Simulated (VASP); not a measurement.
# LaZn (Pm-3m) in VASP: notebook, part 2 of 2

VASP 6.6.1. The steps go on from the part before.

**3. Relaxation of cell and atoms, r2SCAN**

This run uses another cell than the first one, of 26.37 Å³/atom, 0.937 times its volume.

The input, POSCAR:

```
LaZn
1.0
    3.7500000000      0.0000000000      0.0000000000
    0.0000000000      3.7500000000      0.0000000000
    0.0000000000      0.0000000000      3.7500000000
La Zn
1 1
Direct
    0.5000000000      0.5000000000      0.5000000000
    0.0000000000      0.0000000000      0.0000000000
```

The input, INCAR.step1:

```
SYSTEM = LaZn
ALGO     = Normal         ! electronic algorithm
EDIFF    = 1E-4           ! SCF threshold, eV
ENCUT    = 600            ! plane-wave cutoff, eV
GGA      = PE             ! functional
ISMEAR   = -1             ! smearing method
LASPH    = .True.         ! aspherical terms in the spheres
LCHARG   = .False.        ! write CHGCAR
LREAL    = .False.        ! projectors in reciprocal space
LWAVE    = .True.         ! write WAVECAR
NELM     = 60             ! most SCF steps
PREC     = Accurate       ! precision mode
SIGMA    = 0.1            ! smearing width, eV
```

The input, INCAR.step2:

```
SYSTEM = LaZn
ALGO     = Normal         ! electronic algorithm
EDIFF    = 1E-6           ! SCF threshold, eV
EDIFFG   = -0.01          ! ionic threshold
ENCUT    = 600            ! plane-wave cutoff, eV
IBRION   = 2              ! ionic algorithm
ISIF     = 3              ! what is computed and relaxed
ISMEAR   = -1             ! smearing method
ISTART   = 1            
LASPH    = .True.         ! aspherical terms in the spheres
LCHARG   = .False.        ! write CHGCAR
LMIXTAU  = .True.       
LREAL    = .False.        ! projectors in reciprocal space
LWAVE    = .False.        ! write WAVECAR
METAGGA  = R2SCAN         ! meta-GGA
NELM     = 60             ! most SCF steps
NSW      = 80             ! ionic steps
PREC     = Accurate       ! precision mode
SIGMA    = 0.1            ! smearing width, eV
```

The input, KPOINTS:

```
k-points
0
Gamma
  8 8 8
  0 0 0
```

Potentials or basis: VASP PAW PBE potentials, release 64 (La, Zn).

Started as:

```bash
$ cat potpaw_PBE.64/La/POTCAR potpaw_PBE.64/Zn/POTCAR > POTCAR
$ cp INCAR.step1 INCAR
$ mpirun -np 1 vasp_std > vasp.out
$ cp INCAR.step2 INCAR
$ mpirun -np 1 vasp_std > vasp.out
```

OUTCAR:

```text
SYSTEM = LaZn
   EDIFF = 1E-6
   EDIFFG = -0.01
   ENCUT = 600
   IBRION = 2
   ISIF = 3
   ISMEAR = -1
   ISTART = 1
   LASPH = .True.
   LREAL = .False.
   METAGGA = R2SCAN
   NELM = 60
   NSW = 80
   PREC = Accurate

 ion  position               nearest neighbor table
   1  0.500  0.500  0.500-   2 3.25   2 3.25   2 3.25   2 3.25   2 3.25   2 3.25   2 3.25   2 3.25

   2  0.000  0.000  0.000-   1 3.25   1 3.25   1 3.25   1 3.25   1 3.25   1 3.25   1 3.25   1 3.25

  LATTYP: Found a simple cubic cell.
 ALAT       =     3.7500000000

  Lattice vectors:

 A1 = (   3.7500000000,   0.0000000000,   0.0000000000)
 A2 = (   0.0000000000,   3.7500000000,   0.0000000000)
 A3 = (   0.0000000000,   0.0000000000,   3.7500000000)

Analysis of symmetry for initial positions (statically):
=====================================================================
 Subroutine PRICEL returns:
 Original cell was already a primitive cell.

 Routine SETGRP: Setting up the symmetry group for a
 simple cubic supercell.

 Subroutine GETGRP returns: Found 48 space group operations
 (whereof 48 operations were pure point group operations)
 out of a pool of 48 trial point group operations.

The static configuration has the point symmetry O_h .

Analysis of symmetry for dynamics (positions and initial velocities):
=====================================================================
 Subroutine PRICEL returns:
 Original cell was already a primitive cell.

 Routine SETGRP: Setting up the symmetry group for a
 simple cubic supercell.

 Subroutine GETGRP returns: Found 48 space group operations
 (whereof 48 operations were pure point group operations)
 out of a pool of 48 trial point group operations.

The dynamic configuration has the point symmetry O_h .

[... 171 lines left out ...]
      0.00000      0.00000      0.00000         0.000000      0.000000      0.000000
 -----------------------------------------------------------------------------------
    total drift:                                0.000000      0.000000     -0.000000

  FREE ENERGIE OF THE ION-ELECTRON SYSTEM (eV)
  ---------------------------------------------------
  free  energy   TOTEN  =       -39.3418390600 eV

  energy  without entropy=      -39.2737266057  energy(sigma->0) =      -39.30778283

--------------------------------------- Ionic step        2  -------------------------------------------

 number of electron      23.0000025 magnetization

 Free energy of the ion-electron system (eV)
  ---------------------------------------------------
  ext. energy  EPLUGINS =         0.00000000
  ---------------------------------------------------
  free energy    TOTEN  =       -39.34219174 eV

  energy without entropy =      -39.27374441  energy(sigma->0) =      -39.30796808

 E-fermi :   6.2238     XC(G=0): -10.8285

 val. band max:        6.2159685687   @ k =   0.3750   0.2500   0.1250
 cond. band min:       6.3073061886   @ k =   0.2500   0.1250   0.0000
 fundamental gap:      0.0913376199
 Fermi energy:         6.2238077466

 k-point     1 :       0.0000    0.0000    0.0000
  band No.  band energies     occupation
      1     -27.8519      2.00000
      2     -10.7875      2.00000
      3     -10.7875      2.00000
      4     -10.7875      2.00000
      5      -1.0906      2.00000
      6      -1.0906      2.00000
      7      -0.9341      2.00000
      8      -0.9341      2.00000
      9      -0.9341      2.00000
     10      -0.1010      2.00000
     11       5.9213      1.90735
     12       5.9213      1.90735
     13       8.2392      0.00000
     14       8.2392      0.00000
[... 401 lines left out ...]
      2     -11.4539      2.00000
      3     -11.3306      2.00000
      4     -10.7528      2.00000
      5      -1.0308      2.00000
      6      -1.0069      2.00000
      7      -0.9852      2.00000
      8      -0.9804      2.00000
      9      -0.8432      2.00000
     10       2.0543      2.00000
     11       5.6212      1.99518
     12       5.9646      1.86076
     13       7.4242      0.00001
     14       8.1215      0.00000
     15       8.3418      0.00000

 [... further k-points ...]
[... 5 lines left out ...]
  --------------------------------------------------------------------------------------
  -------------------------------------------------------------------------------------
  Total       -0.0121744     -0.0121744     -0.0121744      0.0000000     -0.0000000      0.0000000
  in kB       -0.3669437     -0.3669437     -0.3669437      0.0000000     -0.0000000      0.0000000
  external PRESSURE =      -0.3669437 kB  Pullay stress =       0.0000000 kB

 VOLUME and BASIS-vectors are now :
 -----------------------------------------------------------------------------
  energy-cutoff  :      600.00
  volume of cell :       53.16
      direct lattice vectors                 reciprocal lattice vectors
     3.759983529  0.000000000  0.000000000     0.265958612 -0.000000000  0.000000000
     0.000000000  3.759983529  0.000000000    -0.000000000  0.265958612  0.000000000
    -0.000000000 -0.000000000  3.759983529    -0.000000000 -0.000000000  0.265958612

 POSITION                                       TOTAL-FORCE (eV/Angst)
 -----------------------------------------------------------------------------------
      1.87999      1.87999      1.87999        -0.000000     -0.000000      0.000000
      0.00000      0.00000      0.00000         0.000000      0.000000      0.000000
 -----------------------------------------------------------------------------------
    total drift:                                0.000000     -0.000000     -0.000000

  FREE ENERGIE OF THE ION-ELECTRON SYSTEM (eV)
  ---------------------------------------------------
  free  energy   TOTEN  =       -39.3421917376 eV

  energy  without entropy=      -39.2737444141  energy(sigma->0) =      -39.30796808

 reached required accuracy - stopping structural energy minimisation
```

OSZICAR.step1:

```text
N       E                     dE             d eps       ncg     rms          rms(c)
DAV:   1     0.180005895615E+03    0.18001E+03   -0.10628E+04  1050   0.257E+03
DAV:   2     0.182642872404E+02   -0.16174E+03   -0.16024E+03  1516   0.333E+02
DAV:   3    -0.561555266019E+01   -0.23880E+02   -0.23175E+02  1723   0.145E+02
DAV:   4    -0.683583346759E+01   -0.12203E+01   -0.11963E+01  1960   0.254E+01
DAV:   5    -0.691829774094E+01   -0.82464E-01   -0.81869E-01  1450   0.600E+00    0.342E+00
DAV:   6    -0.666660759562E+01    0.25169E+00   -0.23849E+00  1512   0.233E+01    0.223E+00
DAV:   7    -0.665666317444E+01    0.99444E-02   -0.23098E-01  1477   0.662E+00    0.108E+00
DAV:   8    -0.665942682834E+01   -0.27637E-02   -0.51291E-02  1745   0.224E+00    0.322E-01
DAV:   9    -0.666182408736E+01   -0.23973E-02   -0.70342E-03  1677   0.780E-01    0.150E-01
DAV:  10    -0.666204528195E+01   -0.22119E-03   -0.11298E-03  1859   0.453E-01    0.306E-02
DAV:  11    -0.666203484505E+01    0.10437E-04   -0.13882E-04  1058   0.177E-01
   1 F= -.66620348E+01 E0= -.66242047E+01  d E =-.756604E-01
```

It took 3.4 min on 1 thread of Intel Xeon 6975P-C, shared host; peak memory 0.22 GiB.

Results:

* Free energy: -39.3422 eV
* Relaxed volume: 26.58 Å³/atom
* Relaxed cell: a = 3.760 Å, b = 3.760 Å, c = 3.760 Å, α = 90.00°, β = 90.00°, γ = 90.00°
* Space group after relaxing (to 0.05 Å): Pm-3m (No. 221)
* Energy gained by relaxing: 0.2 meV/atom
* Ionic steps: 2
* Pressure after relaxing: 0.0 GPa

The path:
```
step  energy change (eV)  largest force (eV/Å)  pressure (GPa)  volume (Å³)
   1              0.0000                0.0000            0.34        52.73
   2             -0.0004                0.0000           -0.04        53.16
```

Final structure:
```yaml
crystal:
  lattice:
    - [3.75998, 0.00000, 0.00000]
    - [0.00000, 3.75998, 0.00000]
    - [0.00000, 0.00000, 3.75998]
  atoms:
    - { symbol: La, position: [0.50000, 0.50000, 0.50000] }
    - { symbol: Zn, position: [0.00000, 0.00000, 0.00000] }
```

Levels at points of the mesh, in eV from the Fermi level:
| k point | band 10 | band 11 | band 12 | band 13 | band 14 | band 15 |
| --- | --- | --- | --- | --- | --- | --- |
| (0.00, 0.00, 0.00) | -6.32 | -0.30 | -0.30 | 2.02 | 2.02 | 2.02 |
| (0.50, 0.00, 0.00) | -3.55 | -2.60 | 0.28 | 1.25 | 1.25 | 1.87 |
| (0.50, 0.50, 0.00) | -4.41 | 0.43 | 0.43 | 0.54 | 2.03 | 2.19 |
| (0.50, 0.50, 0.50) | -2.23 | -2.23 | -2.23 | -1.59 | 2.25 | 2.25 |

Caveat: the PAW data sets were made with another functional, which shifts forces and pressure a little; spin-orbit coupling is left out, which moves the levels of the heavy elements. Zero-point motion and thermal expansion aren't in these numbers.

**4. Relaxation of the atoms, r2SCAN**

This run uses another cell than the first one, of 24.95 Å³/atom, 0.887 times its volume.

The input, POSCAR:

```
LaZn
1.0
    3.6814948500      0.0000000000      0.0000000000
    0.0000000000      3.6814948500      0.0000000000
    0.0000000000      0.0000000000      3.6814948500
La Zn
1 1
Direct
    0.5000000000      0.5000000000      0.5000000000
    0.0000000000      0.0000000000      0.0000000000
```

The input, INCAR.step1:

```
ALGO = Normal
EDIFF = 1E-4
ENCUT = 520
GGA = PE
ISMEAR = -1
LASPH = T
LCHARG = F
LREAL = F
LWAVE = T
NELM = 60
PREC = Accurate
SIGMA = 0.1
```

The input, INCAR.step2:

```
ALGO = Normal
EDIFF = 1E-7
EDIFFG = -0.01
ENCUT = 520
IBRION = 2
ISIF = 2
ISMEAR = -1
ISTART = 1
LASPH = T
LCHARG = F
LMIXTAU = T
LREAL = F
LWAVE = F
METAGGA = R2SCAN
NELM = 60
NSW = 50
PREC = Accurate
SIGMA = 0.1
```

The input, KPOINTS:

```
k-points
0
Gamma
  9 9 9
```

Started as:

```bash
$ cat potpaw_PBE.64/La/POTCAR potpaw_PBE.64/Zn/POTCAR > POTCAR
$ cp INCAR.step1 INCAR
$ mpirun -np 1 vasp_std > vasp.out
$ cp INCAR.step2 INCAR
$ mpirun -np 1 vasp_std > vasp.out
```

Run time: 97 s. Hardware: 1 thread of Intel Xeon 6975P-C, shared host; peak memory 0.2 GiB.

The run converged. Its results:

| Quantity | Value |
| --- | --- |
| Free energy | -39.3075 eV |
| Pressure after relaxing | 3.4 GPa |

Final structure:
```cif
data_structure
_symmetry_space_group_name_H-M 'P 1'
_symmetry_Int_Tables_number 1
_cell_length_a 3.6815
_cell_length_b 3.6815
_cell_length_c 3.6815
_cell_angle_alpha 90.000
_cell_angle_beta 90.000
_cell_angle_gamma 90.000
_cell_volume 49.90
loop_
_atom_site_label
_atom_site_type_symbol
_atom_site_fract_x
_atom_site_fract_y
_atom_site_fract_z
_atom_site_occupancy
La1 La 0.50000 0.50000 0.50000 1
Zn1 Zn 0.00000 0.00000 0.00000 1
```

Levels at points of the mesh, in eV from the Fermi level:
| k point | band 9 | band 10 | band 11 | band 12 | band 13 | band 14 | band 15 |
| --- | --- | --- | --- | --- | --- | --- | --- |
| (0.00, 0.00, 0.00) | -7.27 | -6.49 | -0.38 | -0.38 | 2.16 | 2.16 | 2.16 |

Caveat: the relaxation stopped at its first step, so nothing moved; the PAW data sets were made with another functional, which shifts forces and pressure a little; spin-orbit coupling is left out, which moves the levels of the heavy elements.

**5. The runs side by side**

| task | cell | k mesh | cutoff (eV) | gap on the mesh (eV) | pressure (GPa) |
| --- | --- | --- | --- | --- | --- |
| single point | a = 3.832 Å, 2 atoms | 9 × 9 × 9 | 520 | none | -2.5 |
| relaxation of cell and atoms | relaxed from a = 3.750 Å, 2 atoms | 8 × 8 × 8 | 600 | none | 0.0 |
| relaxation of the atoms | atoms relaxed from a = 3.681 Å, 2 atoms | 9 × 9 × 9 | 520 | none | 3.4 |

Alike in all rows: level r2SCAN; potentials or basis VASP PAW PBE potentials, release 64 (La, Zn); no spin polarisation; smearing fermi-dirac 0.1 eV.

Caveats: the PAW data sets were made with another functional, which shifts forces and pressure a little; spin-orbit coupling is left out, which moves the levels of the heavy elements; the relaxation stopped at its first step, so nothing moved (some runs).

Total energies depend on the potentials used, so only differences within one code and one set of settings carry meaning.
